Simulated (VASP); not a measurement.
A run of VASP 6.6.1 is set up as follows.

The input INCAR:

```
PREC = Accurate
ENCUT = 600
EDIFF = 1E-7
ISMEAR = 0
SIGMA = 0.03
LREAL = False
LASPH = True
NELM = 80
ALGO = Normal
ISIF = 3
LWAVE = False
LCHARG = False
GGA = CA
IBRION = 2
NSW = 90
EDIFFG = -0.005
LATTICE_CONSTRAINTS = .TRUE. .TRUE. .FALSE.
```

The input KPOINTS:

```
Automatic mesh
0
Gamma
  9 9 1
```

POSCAR

```
BiTeI                                   
1.0
    4.2826870873     -0.0000000000      0.0000000000
   -2.1413435437      3.7089158194      0.0000000000
    0.0000000000      0.0000000000     21.7861982200
  Te              Bi              I             
     1     1     1
Direct
     0.6666666699999979    0.3333333400000029    0.4132940285181851
     0.0000000000000000    0.0000000000000000    0.4918766798808603
     0.3333333300000021    0.6666666599999971    0.5856634416009523
```

Potentials or basis: VASP PAW LDA potentials, release 64 (Te, Bi_d, I).

Launch:

```bash
$ cat potpaw_LDA.64/Te/POTCAR potpaw_LDA.64/Bi_d/POTCAR potpaw_LDA.64/I/POTCAR > POTCAR
$ mpirun -np 1 vasp_std > vasp.out
```

(1) Predict the relaxed cell.

(2) What does it give for the band gap on the k mesh?

(3) What does it give for the relaxed volume?

(4) What does it give for the space group after relaxing (to 0.05 Å)?

Results:

(1) a = 4.284 Å, b = 4.284 Å, c = 21.786 Å, α = 90.00°, β = 90.00°, γ = 120.00°.

(2) 1.52 eV, indirect (least direct gap 1.92 eV).

(3) 115.42 Å³/atom.

(4) P3m1 (No. 156).

Caveat: spin-orbit coupling is left out, which as a rule narrows the gap of such compounds by several tenths of an eV.

Run time: the LDA cell relaxation behind this (3 atoms in its input) needed 8.2 min on one MPI rank of Intel Xeon Platinum 8488C (Sapphire Rapids). The host was shared, so the time is rough.
